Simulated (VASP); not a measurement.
# Tl2Au (I4/mcm) in VASP: further runs

Runs on Tl2Au. Level: r2SCAN. Tasks: single point.

All numbers are computed with VASP 6.6.1; they aren't measurements. Logs are shortened: lines on timing, memory, paths and dates and some standing lists are left out, and cuts for length are marked.

## (1) The cell of the first run

It takes space group I4/mcm (No. 140, tetragonal). Conventional cell: a = 7.260 Å, b = 7.260 Å, c = 5.600 Å, α = 90.00°, β = 90.00°, γ = 90.00°. Within 4.0 Å of Tl (site symmetry m2m) lie 4 Au at 3.07 Å and 11 Tl at 3.29 to 3.86 Å. Within 3.7 Å of Au (site symmetry 422) lie 2 Au at 2.80 Å and 8 Tl at 3.07 Å.

## (2) Single point, r2SCAN

Contents of POSCAR:

```
Tl2Au
1.0
   -3.6300000000      3.6300000000      2.8000000000
    3.6300000000     -3.6300000000      2.8000000000
    3.6300000000      3.6300000000     -2.8000000000
Tl Au
4 2
Direct
    0.1600000000      0.6600000000      0.8200000000
    0.3400000000      0.1600000000      0.5000000000
    0.6600000000      0.8400000000      0.5000000000
    0.8400000000      0.3400000000      0.1800000000
    0.7500000000      0.7500000000      0.0000000000
    0.2500000000      0.2500000000      0.0000000000
```

Contents of INCAR.step1:

```
PREC     = Accurate       # precision mode
ENCUT    = 550            # plane-wave cutoff, eV
ISMEAR   = -1             # smearing method
SIGMA    = 0.1            # smearing width, eV
LREAL    = F              # projectors in reciprocal space
LASPH    = T              # aspherical terms in the spheres
NELM     = 120            # most SCF steps
NBANDS   = 46             # bands
GGA      = PE             # functional
ALGO     = Normal         # electronic algorithm
EDIFF    = 1E-5           # SCF threshold, eV
LWAVE    = T              # write WAVECAR
LCHARG   = F              # write CHGCAR
GGA_COMPAT= F
```

Contents of INCAR.step2:

```
PREC     = Accurate       # precision mode
ENCUT    = 550            # plane-wave cutoff, eV
EDIFF    = 1E-6           # SCF threshold, eV
ISMEAR   = -1             # smearing method
SIGMA    = 0.1            # smearing width, eV
LREAL    = F              # projectors in reciprocal space
LASPH    = T              # aspherical terms in the spheres
NELM     = 120            # most SCF steps
ALGO     = Normal         # electronic algorithm
ISIF     = 2              # what is computed and relaxed
LWAVE    = F              # write WAVECAR
LCHARG   = F              # write CHGCAR
METAGGA  = R2SCAN         # meta-GGA
LMIXTAU  = T            
NBANDS   = 46             # bands
ISTART   = 1            
GGA_COMPAT= F
```

Contents of KPOINTS:

```
Automatic mesh
0
Gamma
  2 2 2
```

Potentials or basis: VASP PAW PBE potentials, release 64 (Tl_d, Au).

Launch:

```bash
$ cat potpaw_PBE.64/Tl_d/POTCAR potpaw_PBE.64/Au/POTCAR > POTCAR
$ cp INCAR.step1 INCAR
$ mpirun -np 1 vasp_std > vasp.out
$ cp INCAR.step2 INCAR
$ mpirun -np 1 vasp_std > vasp.out
```

OUTCAR:

```text
PREC = Accurate
   ENCUT = 550
   EDIFF = 1E-6
   ISMEAR = -1
   LREAL = F
   LASPH = T
   NELM = 120
   ISIF = 2
   METAGGA = R2SCAN
   ISTART = 1

 ion  position               nearest neighbor table
   1  0.160  0.660  0.820-   5 3.07   6 3.07   5 3.07   6 3.07   4 3.29   4 3.35   4 3.35   2 3.64
                             3 3.64   2 3.64   3 3.64   2 3.86   3 3.86   2 3.86   3 3.86
   2  0.340  0.160  0.500-   5 3.07   6 3.07   6 3.07   5 3.07   3 3.29   3 3.35   3 3.35   1 3.64
                             4 3.64   1 3.64   4 3.64   1 3.86   4 3.86   1 3.86   4 3.86
   3  0.660  0.840  0.500-   6 3.07   5 3.07   5 3.07   6 3.07   2 3.29   2 3.35   2 3.35   1 3.64
                             4 3.64   1 3.64   4 3.64   1 3.86   4 3.86   1 3.86   4 3.86
   4  0.840  0.340  0.180-   5 3.07   6 3.07   5 3.07   6 3.07   1 3.29   1 3.35   1 3.35   2 3.64
                             3 3.64   3 3.64   2 3.64   2 3.86   3 3.86   3 3.86   2 3.86
   5  0.750  0.750  0.000-   6 2.80   6 2.80   1 3.07   4 3.07   1 3.07   4 3.07   3 3.07   2 3.07
                             2 3.07   3 3.07
   6  0.250  0.250  0.000-   5 2.80   5 2.80   1 3.07   4 3.07   1 3.07   4 3.07   2 3.07   3 3.07
                             3 3.07   2 3.07

  LATTYP: Found a body centered tetragonal cell.
 ALAT       =     7.2600000000
 C/A-ratio  =     0.7713498623

  Lattice vectors:

 A1 = (  -3.6300000000,   3.6300000000,   2.8000000000)
 A2 = (   3.6300000000,  -3.6300000000,   2.8000000000)
 A3 = (   3.6300000000,   3.6300000000,  -2.8000000000)

Analysis of symmetry for initial positions (statically):
=====================================================================
 Subroutine PRICEL returns:
 Original cell was already a primitive cell.

 Routine SETGRP: Setting up the symmetry group for a
 body centered tetragonal supercell.

 Subroutine GETGRP returns: Found 16 space group operations
 (whereof  8 operations were pure point group operations)
 out of a pool of 16 trial point group operations.

The static configuration has the point symmetry C_4h.
 The point group associated with its full space group is D_4h.

Analysis of symmetry for dynamics (positions and initial velocities):
=====================================================================
 Subroutine PRICEL returns:
 Original cell was already a primitive cell.

 Routine SETGRP: Setting up the symmetry group for a
 body centered tetragonal supercell.

 Subroutine GETGRP returns: Found 16 space group operations
 (whereof  8 operations were pure point group operations)
 out of a pool of 16 trial point group operations.

The dynamic configuration has the point symmetry C_4h.
 The point group associated with its full space group is D_4h.

 Subroutine INISYM returns: Found 16 space group operations
 (whereof  8 operations are pure point group operations),
 and found     1 'primitive' translations

----------------------------------------------------------------------------------------

                                     Primitive cell

  volume of cell :     147.5813

  direct lattice vectors                    reciprocal lattice vectors
    -3.630000000  3.630000000  2.800000000     0.000000000  0.137741047  0.178571429
     3.630000000 -3.630000000  2.800000000     0.137741047  0.000000000  0.178571429
     3.630000000  3.630000000 -2.800000000     0.137741047  0.137741047  0.000000000

  length of vectors
     5.847546494  5.847546494  5.847546494     0.225522396  0.225522396  0.194795257

  position of ions in fractional coordinates (direct lattice)
     0.160000000  0.660000000  0.820000000
     0.340000000  0.160000000  0.500000000
     0.660000000  0.840000000  0.500000000
     0.840000000  0.340000000  0.180000000
     0.750000000  0.750000000  0.000000000
     0.250000000  0.250000000  0.000000000

  ion indices of the primitive-cell ions
   primitive index   ion index
                 1           1
                 2           2
                 3           3
                 4           4
                 5           5
                 6           6

----------------------------------------------------------------------------------------

 KPOINTS: Automatic mesh

Automatic generation of k-mesh.
 Grid dimensions read from file:
 generate k-points for:    2    2    2

 Generating k-lattice:

  Cartesian coordinates                     Fractional coordinates (reciprocal lattice)
     0.000000000  0.068870523  0.089285714     0.500000000  0.000000000  0.000000000
     0.068870523  0.000000000  0.089285714     0.000000000  0.500000000  0.000000000
     0.068870523  0.068870523  0.000000000     0.000000000  0.000000000  0.500000000

  Length of vectors
     0.112761198  0.112761198  0.097397628

  Shift w.r.t. Gamma in fractional coordinates (k-lattice)
     0.000000000  0.000000000  0.000000000

 Subroutine IBZKPT returns following result:
 ===========================================

 Found      4 irreducible k-points:

 Following reciprocal coordinates:
            Coordinates               Weight
  0.000000  0.000000  0.000000      1.000000
  0.500000  0.000000  0.000000      4.000000
  0.500000  0.500000  0.000000      2.000000
  0.500000  0.500000  0.500000      1.000000
   k-points           NKPTS =      4   k-points in BZ     NKDIM =      4   number of bands    NBANDS=     46
   number of dos      NEDOS =    301   number of ions     NIONS =      6
   total plane-waves  NPLWV = 110592
   dimension x,y,z NGX =    48 NGY =   48 NGZ =   48
   dimension x,y,z NGXF=    96 NGYF=   96 NGZF=   96
   ions per type =               4   2
   NGX,Y,Z   is equivalent  to a cutoff of  13.65, 13.65, 13.65 a.u.
   NGXF,Y,Z  is equivalent  to a cutoff of  27.29, 27.29, 27.29 a.u.
 SYSTEM =  unknown system
   PREC   = accura    normal or accurate (medium, high low for compatibility)
   ISTART =      1    job   : 0-new  1-cont  2-samecut
   ICHARG =      0    charge: 1-file 2-atom 10-const
   ISPIN  =      1    spin polarized calculation?
   LNONCOLLINEAR =      F non collinear calculations
   LSORBIT =      F    spin-orbit coupling
   LASPH  =      T    aspherical Exc in radial PAW
   ENCUT  =  550.0 eV  40.42 Ry    6.36 a.u.  11.18 11.18 11.18*2*pi/ulx,y,z
   NELM   =    120;   NELMIN=  2; NELMDL=  0     # of ELM steps
   EDIFF  = 0.1E-05   stopping-criterion for ELM
   LREAL  =      F    real-space projection
   EDIFFG = 0.1E-04   stopping-criterion for IOM
   NSW    =      0    number of steps for IOM
   IBRION =     -1    ionic relax: 0-MD 1-quasi-New 2-CG
   NFREE  =      0    steps in history (QN), initial steepest desc. (CG)
   ISIF   =      2    stress and relaxation
   ISYM   =      2    0-nonsym 1-usesym 2-fastsym
   POTIM  = 0.5000    time-step for ionic-motion
   TEBEG  =    0.0;   TEEND  =   0.0 temperature during run
   PSTRESS=    0.0 pullay stress
   NELECT =      74.0000    total number of electrons
   NUPDOWN=      -1.0000    fix difference up-down
   EMIN   =  10.00;   EMAX   =-10.00  energy-range for DOS
   EFERMI =   0.00;   METHOD = LEGACY
   ISMEAR =    -1;   SIGMA  =   0.10  broadening in eV -4-tet -1-fermi 0-gaus
   EFERMI_NEDOS =   21; number of points for ismear=-14 and -15
   IALGO  =     38    algorithm
   IMIX   =      4    mixing-type and parameters
     AMIX     =   0.40;   BMIX     =  1.00
     AMIX_MAG =   1.60;   BMIX_MAG =  1.00
  volume/ion in A,a.u.               =      24.60       165.99
  Fermi-wavevector in a.u.,A,eV,Ry     =   1.300594  2.457766 23.014853  1.691544
  Thomas-Fermi vector in A             =   2.431782
   LORBIT       =      0    0 simple, 1 ext, 2 COOP (PROOUT), +10 PAW based schemes
   METAGGA = R2SCAN    functional components
   LHFCALC =     F    Hartree Fock is set to
   AEXX    =    0.0000 exact exchange contribution
   IVDW    =     0    specifies the selected vdW correction
   LEPSILON=     F    determine dielectric tensor
   LRPA    =     F    only Hartree local field effects (RPA)
 non-spin polarized calculation
  energy-cutoff  :      550.00
  volume of cell :      147.58
 maximum number of plane-waves:      4330
 NGX is ok and might be reduce to    48
   NGX = 23   NGY = 23   NGZ = 23

 number of electron      74.0000006 magnetization

 Free energy of the ion-electron system (eV)
  ---------------------------------------------------
  ext. energy  EPLUGINS =         0.00000000
  ---------------------------------------------------
  free energy    TOTEN  =      -313.86529475 eV

  energy without entropy =     -313.67926114  energy(sigma->0) =     -313.77227794

 E-fermi :   7.2926     XC(G=0): -11.5156

 val. band max:        7.1987566236   @ k =   0.0000   0.0000   0.0000
 cond. band min:       7.3074361777   @ k =   0.0000   0.0000   0.0000
 fundamental gap:      0.1086795541
 Fermi energy:         7.2925527879

 k-point     1 :       0.0000    0.0000    0.0000
  band No.  band energies     occupation
      1      -5.0757      2.00000
      2      -4.9723      2.00000
      3      -4.9175      2.00000
      4      -4.9175      2.00000
      5      -4.8470      2.00000
      6      -4.8470      2.00000
[... 38 lines left out ...]
     45      12.8606      0.00000
     46      12.8723      0.00000

 k-point     2 :       0.5000    0.0000    0.0000
  band No.  band energies     occupation
      1      -5.0126      2.00000
      2      -5.0126      2.00000
      3      -4.9722      2.00000
      4      -4.9722      2.00000
      5      -4.8635      2.00000
      6      -4.8635      2.00000
[... 38 lines left out ...]
     45      13.2165      0.00000
     46      13.2165      0.00000

 k-point     3 :       0.5000    0.5000    0.0000
  band No.  band energies     occupation
      1      -5.0439      2.00000
      2      -5.0359      2.00000
      3      -5.0094      2.00000
      4      -4.9045      2.00000
      5      -4.8772      2.00000
      6      -4.8706      2.00000
[... 38 lines left out ...]
     45      13.0696      0.00000
     46      13.1158      0.00000

 k-point     4 :       0.5000    0.5000    0.5000
  band No.  band energies     occupation
      1      -5.1038      2.00000
      2      -5.0367      2.00000
      3      -5.0256      2.00000
      4      -4.8971      2.00000
      5      -4.8440      2.00000
      6      -4.8440      2.00000
[... 38 lines left out ...]
     45      13.1440      0.00000
     46      13.1440      0.00000

------------------------ aborting loop because EDIFF is reached ----------------------------------------

  FORCE on cell =-STRESS in cart. coord.  units (eV):
  Direction    XX          YY          ZZ          XY          YZ          ZX
  --------------------------------------------------------------------------------------
  -------------------------------------------------------------------------------------
  Total        1.7049016      1.7049016     -0.1894031      0.0000000      0.0000000     -0.0000000
  in kB       18.5088151     18.5088151     -2.0562052      0.0000000      0.0000000     -0.0000000
  external PRESSURE =      11.6538084 kB  Pullay stress =       0.0000000 kB

 VOLUME and BASIS-vectors are now :
 -----------------------------------------------------------------------------
  energy-cutoff  :      550.00
  volume of cell :      147.58
      direct lattice vectors                 reciprocal lattice vectors
    -3.630000000  3.630000000  2.800000000     0.000000000  0.137741047  0.178571429
     3.630000000 -3.630000000  2.800000000     0.137741047  0.000000000  0.178571429
     3.630000000  3.630000000 -2.800000000     0.137741047  0.137741047  0.000000000

 POSITION                                       TOTAL-FORCE (eV/Angst)
 -----------------------------------------------------------------------------------
      4.79160      1.16160     -0.00000        -0.138668     -0.138668     -0.000000
      1.16160      2.46840      0.00000        -0.138668      0.138668     -0.000000
      2.46840      1.16160      2.80000         0.138668     -0.138668      0.000000
     -1.16160      2.46840      2.80000         0.138668      0.138668      0.000000
      0.00000      0.00000      4.20000         0.000000     -0.000000     -0.000000
      0.00000      0.00000      1.40000        -0.000000     -0.000000     -0.000000
 -----------------------------------------------------------------------------------
    total drift:                                0.000000      0.000000     -0.000000

  FREE ENERGIE OF THE ION-ELECTRON SYSTEM (eV)
  ---------------------------------------------------
  free  energy   TOTEN  =      -313.8652947484 eV

  energy  without entropy=     -313.6792611407  energy(sigma->0) =     -313.77227794
```

Wall time 71 s (1 thread of Intel Xeon 6975P-C (Granite Rapids), shared host); peak memory 0.35 GiB.

What came out:

- Free energy: -313.8653 eV
- Pressure: 1.2 GPa
- Largest force: 0.196 eV/Å
- Band gap on the k mesh: zero (bands 37 and 38 overlap by 1.70 eV)

Forces on the atoms (eV/Å):
```
Tl  -0.139 -0.139  0.000
Tl  -0.139  0.139  0.000
Tl   0.139 -0.139  0.000
Tl   0.139  0.139  0.000
Au   0.000  0.000  0.000
Au   0.000  0.000  0.000
```

Levels at points of the mesh, in eV from the Fermi level:
```csv
k point,band 33,band 34,band 35,band 36,band 37,band 38,band 39,band 40,band 41,band 42
"(0.00, 0.00, 0.00)",-3.55,-3.12,-1.97,-0.54,-0.09,-0.09,0.01,0.01,0.41,1.89
"(0.50, 0.00, 0.00)",-3.54,-3.54,-2.79,-2.79,0.14,0.14,2.40,2.40,3.53,3.53
"(0.50, 0.50, 0.00)",-3.59,-3.44,-1.41,-0.93,-0.83,-0.35,0.29,0.42,3.75,5.03
"(0.50, 0.50, 0.50)",-3.77,-3.65,-3.65,-1.05,1.34,2.53,3.58,3.58,3.92,4.14
```

Caveat: the k points lie up to 0.71 Å⁻¹ apart, too coarse for converged energies and pressures of a metal; the PAW data sets were made with another functional, which shifts forces and pressure a little; spin-orbit coupling is left out, which moves the levels of the heavy elements.

[end of part 1 of 2]

The gap in the log of VASP goes by the Fermi energy; the results here count the filled bands.